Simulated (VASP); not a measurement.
# BiAu2 (Fd-3m) in VASP: notebook

Runs on BiAu2. Level: r2SCAN. Tasks: single point.

All numbers are computed with VASP 6.6.1; they aren't measurements. Logs are shortened: lines on timing, memory, paths and dates and some standing lists are left out, and cuts for length are marked.

## (1) The cell of the first run

It takes space group Fd-3m (No. 227, cubic). Conventional cell: a = 7.691 Å, b = 7.691 Å, c = 7.691 Å, α = 90.00°, β = 90.00°, γ = 90.00°. Within 4.2 Å of Bi (site symmetry -43m) lie 12 Au at 3.19 Å and 4 Bi at 3.33 Å. Au (site symmetry -3m) has 6 Au at 2.72 Å and 6 Bi at 3.19 Å within 3.6 Å.

## (2) Single point, r2SCAN (18.95 Å³/atom)

File POSCAR:

```
BiAu2
1.0
    0.0000000000      3.8453840023      3.8453840023
    3.8453840023      0.0000000000      3.8453840023
    3.8453840023      3.8453840023      0.0000000000
Bi Au
2 4
Direct
    0.0000000000      0.0000000000      0.0000000000
    0.2500000000      0.2500000000      0.2500000000
    0.6250000000      0.6250000000      0.6250000000
    0.1250000000      0.6250000000      0.6250000000
    0.6250000000      0.6250000000      0.1250000000
    0.6250000000      0.1250000000      0.6250000000
```

File INCAR.step1:

```
SYSTEM = BiAu2
PREC = Accurate
ENCUT = 520
ISMEAR = 0
SIGMA = 0.1
LREAL = .False.
LASPH = .True.
NELM = 80
NBANDS = 46
GGA = PE
ALGO = Normal
EDIFF = 1E-4
LWAVE = .True.
LCHARG = .False.
```

File INCAR.step2:

```
SYSTEM = BiAu2
PREC = Accurate
ENCUT = 520
EDIFF = 1E-6
ISMEAR = 0
SIGMA = 0.1
LREAL = .False.
LASPH = .True.
NELM = 80
ALGO = Normal
ISIF = 2
LWAVE = .False.
LCHARG = .False.
METAGGA = R2SCAN
LMIXTAU = .True.
NBANDS = 46
ISTART = 1
```

File KPOINTS:

```
regular mesh
0
Gamma
  8 8 8
  0 0 0
```

Potentials or basis: VASP PAW PBE potentials, release 64 (Bi_d, Au).

The run is started by

```bash
$ cat potpaw_PBE.64/Bi_d/POTCAR potpaw_PBE.64/Au/POTCAR > POTCAR
$ cp INCAR.step1 INCAR
$ mpirun -np 1 vasp_std > vasp.out
$ cp INCAR.step2 INCAR
$ mpirun -np 1 vasp_std > vasp.out
```

OUTCAR:

```text
SYSTEM = BiAu2
   PREC = Accurate
   ENCUT = 520
   EDIFF = 1E-6
   ISMEAR = 0
   LREAL = .False.
   LASPH = .True.
   NELM = 80
   ISIF = 2
   METAGGA = R2SCAN
   ISTART = 1

 ion  position               nearest neighbor table
   1  0.000  0.000  0.000-   3 3.19   5 3.19   6 3.19   3 3.19   4 3.19   5 3.19   3 3.19   4 3.19
                             6 3.19   4 3.19   5 3.19   6 3.19   2 3.33   2 3.33   2 3.33   2 3.33
   2  0.250  0.250  0.250-   3 3.19   5 3.19   6 3.19   4 3.19   4 3.19   6 3.19   3 3.19   4 3.19
                             5 3.19   3 3.19   5 3.19   6 3.19   1 3.33   1 3.33   1 3.33   1 3.33
   3  0.625  0.625  0.625-   4 2.72   5 2.72   6 2.72   5 2.72   6 2.72   4 2.72   1 3.19   2 3.19
                             1 3.19   2 3.19   1 3.19   2 3.19
   4  0.125  0.625  0.625-   3 2.72   5 2.72   6 2.72   3 2.72   5 2.72   6 2.72   2 3.19   1 3.19
                             1 3.19   2 3.19   2 3.19   1 3.19
   5  0.625  0.625  0.125-   3 2.72   3 2.72   4 2.72   6 2.72   6 2.72   4 2.72   1 3.19   2 3.19
                             1 3.19   2 3.19   1 3.19   2 3.19
   6  0.625  0.125  0.625-   3 2.72   5 2.72   3 2.72   4 2.72   5 2.72   4 2.72   2 3.19   1 3.19
                             2 3.19   2 3.19   1 3.19   1 3.19

  LATTYP: Found a face centered cubic cell.
 ALAT       =     7.6907680046

  Lattice vectors:

 A1 = (   0.0000000000,   3.8453840023,   3.8453840023)
 A2 = (   3.8453840023,   0.0000000000,   3.8453840023)
 A3 = (   3.8453840023,   3.8453840023,   0.0000000000)

Analysis of symmetry for initial positions (statically):
=====================================================================
 Subroutine PRICEL returns:
 Original cell was already a primitive cell.

 Routine SETGRP: Setting up the symmetry group for a
 face centered cubic supercell.

 Subroutine GETGRP returns: Found 48 space group operations
 (whereof 24 operations were pure point group operations)
 out of a pool of 48 trial point group operations.

The static configuration has the point symmetry T_d .
 The point group associated with its full space group is O_h .

Analysis of symmetry for dynamics (positions and initial velocities):
=====================================================================
 Subroutine PRICEL returns:
 Original cell was already a primitive cell.

 Routine SETGRP: Setting up the symmetry group for a
 face centered cubic supercell.

 Subroutine GETGRP returns: Found 48 space group operations
 (whereof 24 operations were pure point group operations)
 out of a pool of 48 trial point group operations.

The dynamic configuration has the point symmetry T_d .
 The point group associated with its full space group is O_h .

 Subroutine INISYM returns: Found 48 space group operations
 (whereof 24 operations are pure point group operations),
 and found     1 'primitive' translations

----------------------------------------------------------------------------------------

                                     Primitive cell

  volume of cell :     113.7232

  direct lattice vectors                    reciprocal lattice vectors
     0.000000000  3.845384002  3.845384002    -0.130026026  0.130026026  0.130026026
     3.845384002  0.000000000  3.845384002     0.130026026 -0.130026026  0.130026026
     3.845384002  3.845384002  0.000000000     0.130026026  0.130026026 -0.130026026

  length of vectors
     5.438194209  5.438194209  5.438194209     0.225211683  0.225211683  0.225211683

  position of ions in fractional coordinates (direct lattice)
     0.000000000  0.000000000  0.000000000
     0.250000000  0.250000000  0.250000000
     0.625000000  0.625000000  0.625000000
     0.125000000  0.625000000  0.625000000
     0.625000000  0.625000000  0.125000000
     0.625000000  0.125000000  0.625000000

  ion indices of the primitive-cell ions
   primitive index   ion index
                 1           1
                 2           2
                 3           3
                 4           4
                 5           5
                 6           6

----------------------------------------------------------------------------------------

 KPOINTS: regular mesh

Automatic generation of k-mesh.
 Grid dimensions read from file:
 generate k-points for:    8    8    8

 Generating k-lattice:

  Cartesian coordinates                     Fractional coordinates (reciprocal lattice)
    -0.016253253  0.016253253  0.016253253     0.125000000  0.000000000  0.000000000
     0.016253253 -0.016253253  0.016253253     0.000000000  0.125000000  0.000000000
     0.016253253  0.016253253 -0.016253253     0.000000000  0.000000000  0.125000000

  Length of vectors
     0.028151460  0.028151460  0.028151460

  Shift w.r.t. Gamma in fractional coordinates (k-lattice)
     0.000000000  0.000000000  0.000000000

 Subroutine IBZKPT returns following result:
 ===========================================

 Found     29 irreducible k-points:

 Following reciprocal coordinates:
            Coordinates               Weight
  0.000000  0.000000  0.000000      1.000000
  0.125000  0.000000  0.000000      8.000000
  0.250000  0.000000  0.000000      8.000000
  0.375000  0.000000  0.000000      8.000000
  0.500000  0.000000  0.000000      4.000000
  0.125000  0.125000  0.000000      6.000000
[... 16 lines left out ...]
  0.500000  0.250000  0.125000     48.000000
 -0.375000  0.250000  0.125000     24.000000
 [... further k-points ...]
   k-points           NKPTS =     29   k-points in BZ     NKDIM =     29   number of bands    NBANDS=     46
   number of dos      NEDOS =    301   number of ions     NIONS =      6
   total plane-waves  NPLWV =  64000
   dimension x,y,z NGX =    40 NGY =   40 NGZ =   40
   dimension x,y,z NGXF=    80 NGYF=   80 NGZF=   80
   ions per type =               2   4
   NGX,Y,Z   is equivalent  to a cutoff of  12.23, 12.23, 12.23 a.u.
   NGXF,Y,Z  is equivalent  to a cutoff of  24.46, 24.46, 24.46 a.u.
 SYSTEM =  BiAu2
   PREC   = accura    normal or accurate (medium, high low for compatibility)
   ISTART =      1    job   : 0-new  1-cont  2-samecut
   ICHARG =      0    charge: 1-file 2-atom 10-const
   ISPIN  =      1    spin polarized calculation?
   LNONCOLLINEAR =      F non collinear calculations
   LSORBIT =      F    spin-orbit coupling
   LASPH  =      T    aspherical Exc in radial PAW
   ENCUT  =  520.0 eV  38.22 Ry    6.18 a.u.  10.11 10.11 10.11*2*pi/ulx,y,z
   NELM   =     80;   NELMIN=  2; NELMDL=  0     # of ELM steps
   EDIFF  = 0.1E-05   stopping-criterion for ELM
   LREAL  =      F    real-space projection
   EDIFFG = 0.1E-04   stopping-criterion for IOM
   NSW    =      0    number of steps for IOM
   IBRION =     -1    ionic relax: 0-MD 1-quasi-New 2-CG
   NFREE  =      0    steps in history (QN), initial steepest desc. (CG)
   ISIF   =      2    stress and relaxation
   ISYM   =      2    0-nonsym 1-usesym 2-fastsym
   POTIM  = 0.5000    time-step for ionic-motion
   TEBEG  =    0.0;   TEEND  =   0.0 temperature during run
   PSTRESS=    0.0 pullay stress
   NELECT =      74.0000    total number of electrons
   NUPDOWN=      -1.0000    fix difference up-down
   EMIN   =  10.00;   EMAX   =-10.00  energy-range for DOS
   EFERMI =   0.00;   METHOD = LEGACY
   ISMEAR =     0;   SIGMA  =   0.10  broadening in eV -4-tet -1-fermi 0-gaus
   EFERMI_NEDOS =   21; number of points for ismear=-14 and -15
   IALGO  =     38    algorithm
   IMIX   =      4    mixing-type and parameters
     AMIX     =   0.40;   BMIX     =  1.00
     AMIX_MAG =   1.60;   BMIX_MAG =  1.00
  volume/ion in A,a.u.               =      18.95       127.91
  Fermi-wavevector in a.u.,A,eV,Ry     =   1.418630  2.680821 27.381861  2.012510
  Thomas-Fermi vector in A             =   2.539735
   LORBIT       =      0    0 simple, 1 ext, 2 COOP (PROOUT), +10 PAW based schemes
   METAGGA = R2SCAN    functional components
   LHFCALC =     F    Hartree Fock is set to
   AEXX    =    0.0000 exact exchange contribution
   IVDW    =     0    specifies the selected vdW correction
   LEPSILON=     F    determine dielectric tensor
   LRPA    =     F    only Hartree local field effects (RPA)
 non-spin polarized calculation
 Gauss-broadening in eV      SIGMA  =   0.10
  energy-cutoff  :      520.00
  volume of cell :      113.72
 maximum number of plane-waves:      3119
   NGX = 21   NGY = 21   NGZ = 21

 number of electron      73.9999986 magnetization

 Free energy of the ion-electron system (eV)
  ---------------------------------------------------
  ext. energy  EPLUGINS =         0.00000000
  ---------------------------------------------------
  free energy    TOTEN  =      -318.42142487 eV

  energy without entropy =     -318.41240939  energy(sigma->0) =     -318.41691713

 E-fermi :  10.7678     XC(G=0): -13.3368

 val. band max:       10.7508993265   @ k =  -0.2500   0.1250   0.0000
 cond. band min:      10.7784344882   @ k =   0.0000   0.0000   0.0000
 fundamental gap:      0.0275351617
 Fermi energy:        10.7678025183

 k-point     1 :       0.0000    0.0000    0.0000
  band No.  band energies     occupation
      1     -13.2877      2.00000
      2     -13.2877      2.00000
      3     -13.2877      2.00000
      4     -13.2623      2.00000
      5     -13.2623      2.00000
      6     -13.1550      2.00000
[... 38 lines left out ...]
     45      14.9757      0.00000
     46      19.4329      0.00000

 k-point     2 :       0.1250    0.0000    0.0000
  band No.  band energies     occupation
      1     -13.2914      2.00000
      2     -13.2914      2.00000
      3     -13.2854      2.00000
      4     -13.2574      2.00000
      5     -13.2574      2.00000
      6     -13.1616      2.00000
[... 38 lines left out ...]
     45      15.7950      0.00000
     46      18.5919      0.00000

 k-point     3 :       0.2500    0.0000    0.0000
  band No.  band energies     occupation
      1     -13.2965      2.00000
      2     -13.2965      2.00000
      3     -13.2808      2.00000
      4     -13.2498      2.00000
      5     -13.2498      2.00000
      6     -13.1702      2.00000
[... 1018 lines left out ...]
     45      17.7144      0.00000
     46      18.1652      0.00000

 k-point    24 :      -0.3750    0.2500    0.1250
  band No.  band energies     occupation
      1     -13.3120      2.00000
      2     -13.3053      2.00000
      3     -13.2585      2.00000
      4     -13.2344      2.00000
      5     -13.2280      2.00000
      6     -13.1961      2.00000
[... 38 lines left out ...]
     45      17.5095      0.00000
     46      18.7122      0.00000

 [... further k-points ...]
[... 5 lines left out ...]
  --------------------------------------------------------------------------------------
  -------------------------------------------------------------------------------------
  Total       14.3825301     14.3825301     14.3825301      0.0000000      0.0000000      0.0000000
  in kB      202.6267292    202.6267292    202.6267292      0.0000000      0.0000000      0.0000000
  external PRESSURE =     202.6267292 kB  Pullay stress =       0.0000000 kB

 VOLUME and BASIS-vectors are now :
 -----------------------------------------------------------------------------
  energy-cutoff  :      520.00
  volume of cell :      113.72
      direct lattice vectors                 reciprocal lattice vectors
     0.000000000  3.845384002  3.845384002    -0.130026026  0.130026026  0.130026026
     3.845384002  0.000000000  3.845384002     0.130026026 -0.130026026  0.130026026
     3.845384002  3.845384002  0.000000000     0.130026026  0.130026026 -0.130026026

 POSITION                                       TOTAL-FORCE (eV/Angst)
 -----------------------------------------------------------------------------------
      0.00000      0.00000      0.00000         0.000000      0.000000      0.000000
      1.92269      1.92269      1.92269        -0.000000     -0.000000     -0.000000
      4.80673      4.80673      4.80673        -0.000000     -0.000000      0.000000
      4.80673      2.88404      2.88404         0.000000     -0.000000      0.000000
      2.88404      2.88404      4.80673         0.000000     -0.000000      0.000000
      2.88404      4.80673      2.88404        -0.000000     -0.000000      0.000000
 -----------------------------------------------------------------------------------
    total drift:                                0.000000      0.000000      0.000000

  FREE ENERGIE OF THE ION-ELECTRON SYSTEM (eV)
  ---------------------------------------------------
  free  energy   TOTEN  =      -318.4214248727 eV

  energy  without entropy=     -318.4124093945  energy(sigma->0) =     -318.41691713
```

It took 6.9 min on 1 thread of Intel Xeon Platinum 8488C (Sapphire Rapids), shared host; peak memory 0.33 GiB.

Results:

```
Free energy            : -318.4214 eV
Pressure               : 20.3 GPa
Band gap on the k mesh : zero (bands 37 and 38 overlap by 2.50 eV)
```

Caveat: the cell stands under pressure; the PAW data sets were made with another functional, which shifts forces and pressure a little; spin-orbit coupling is left out, which moves the levels of the heavy elements.

## (3) Single point, r2SCAN (19.60 Å³/atom)

This run uses another cell than the first one, of 19.60 Å³/atom.

Edit POSCAR of step 2 so:

```diff
@@ -2,5 +2,5 @@
 1.0
-    0.0000000000      3.8453840023      3.8453840023
-    3.8453840023      0.0000000000      3.8453840023
-    3.8453840023      3.8453840023      0.0000000000
+    0.0000000000      3.8885941809      3.8885941809
+    3.8885941809      0.0000000000      3.8885941809
+    3.8885941809      3.8885941809      0.0000000000
 Bi Au
```

File INCAR.step1:

```
SYSTEM = BiAu2
  ALGO = Normal
  EDIFF = 1E-4
  ENCUT = 520
  GGA = PE
  ISMEAR = 0
  LASPH = .TRUE.
  LCHARG = .FALSE.
  LREAL = .FALSE.
  LWAVE = .TRUE.
  NBANDS = 46
  NELM = 80
  PREC = Accurate
  SIGMA = 0.1
```

File INCAR.step2:

```
SYSTEM = BiAu2
  ALGO = Normal
  EDIFF = 1E-7
  ENCUT = 520
  ISIF = 2
  ISMEAR = 0
  ISTART = 1
  LASPH = .TRUE.
  LCHARG = .FALSE.
  LMIXTAU = .TRUE.
  LREAL = .FALSE.
  LWAVE = .FALSE.
  METAGGA = R2SCAN
  NBANDS = 46
  NELM = 80
  PREC = Accurate
  SIGMA = 0.1
```

File KPOINTS:

```
k-points
0
G
  8 8 8
  0 0 0
```

Potentials or basis: VASP PAW PBE potentials, release 64 (Bi_d, Au).

The run is started by

```bash
$ cat potpaw_PBE.64/Bi_d/POTCAR potpaw_PBE.64/Au/POTCAR > POTCAR
$ cp INCAR.step1 INCAR
$ mpirun -np 1 vasp_std > vasp.out
$ cp INCAR.step2 INCAR
$ mpirun -np 1 vasp_std > vasp.out
```

Wall time 8.1 min (1 thread of Intel Xeon Platinum 8488C (Sapphire Rapids), shared host); peak memory 0.36 GiB.

Results (log left out):

```
Free energy            : -318.8323 eV
Pressure               : 13.7 GPa
Band gap on the k mesh : zero (bands 37 and 38 overlap by 2.40 eV)
```

Levels at points of the mesh, in eV from the Fermi level:
```tsv
k point	band 33	band 34	band 35	band 36	band 37	band 38	band 39	band 40	band 41	band 42
(0.00, 0.00, 0.00)	-2.29	-1.78	-1.78	-1.78	0.02	0.02	0.02	0.09	2.28	2.28
(0.50, 0.00, 0.00)	-2.87	-2.20	-2.20	-1.78	0.43	0.76	0.76	2.49	3.96	3.96
(0.50, 0.50, 0.00)	-3.54	-3.54	-1.61	-1.61	1.49	1.49	3.40	3.40	3.72	3.72
```

Caveat: the cell stands under pressure; the PAW data sets were made with another functional, which shifts forces and pressure a little; spin-orbit coupling is left out, which moves the levels of the heavy elements.

(Part 1 of 2 ends here.)

The gap in the log of VASP goes by the Fermi energy; the results here count the filled bands.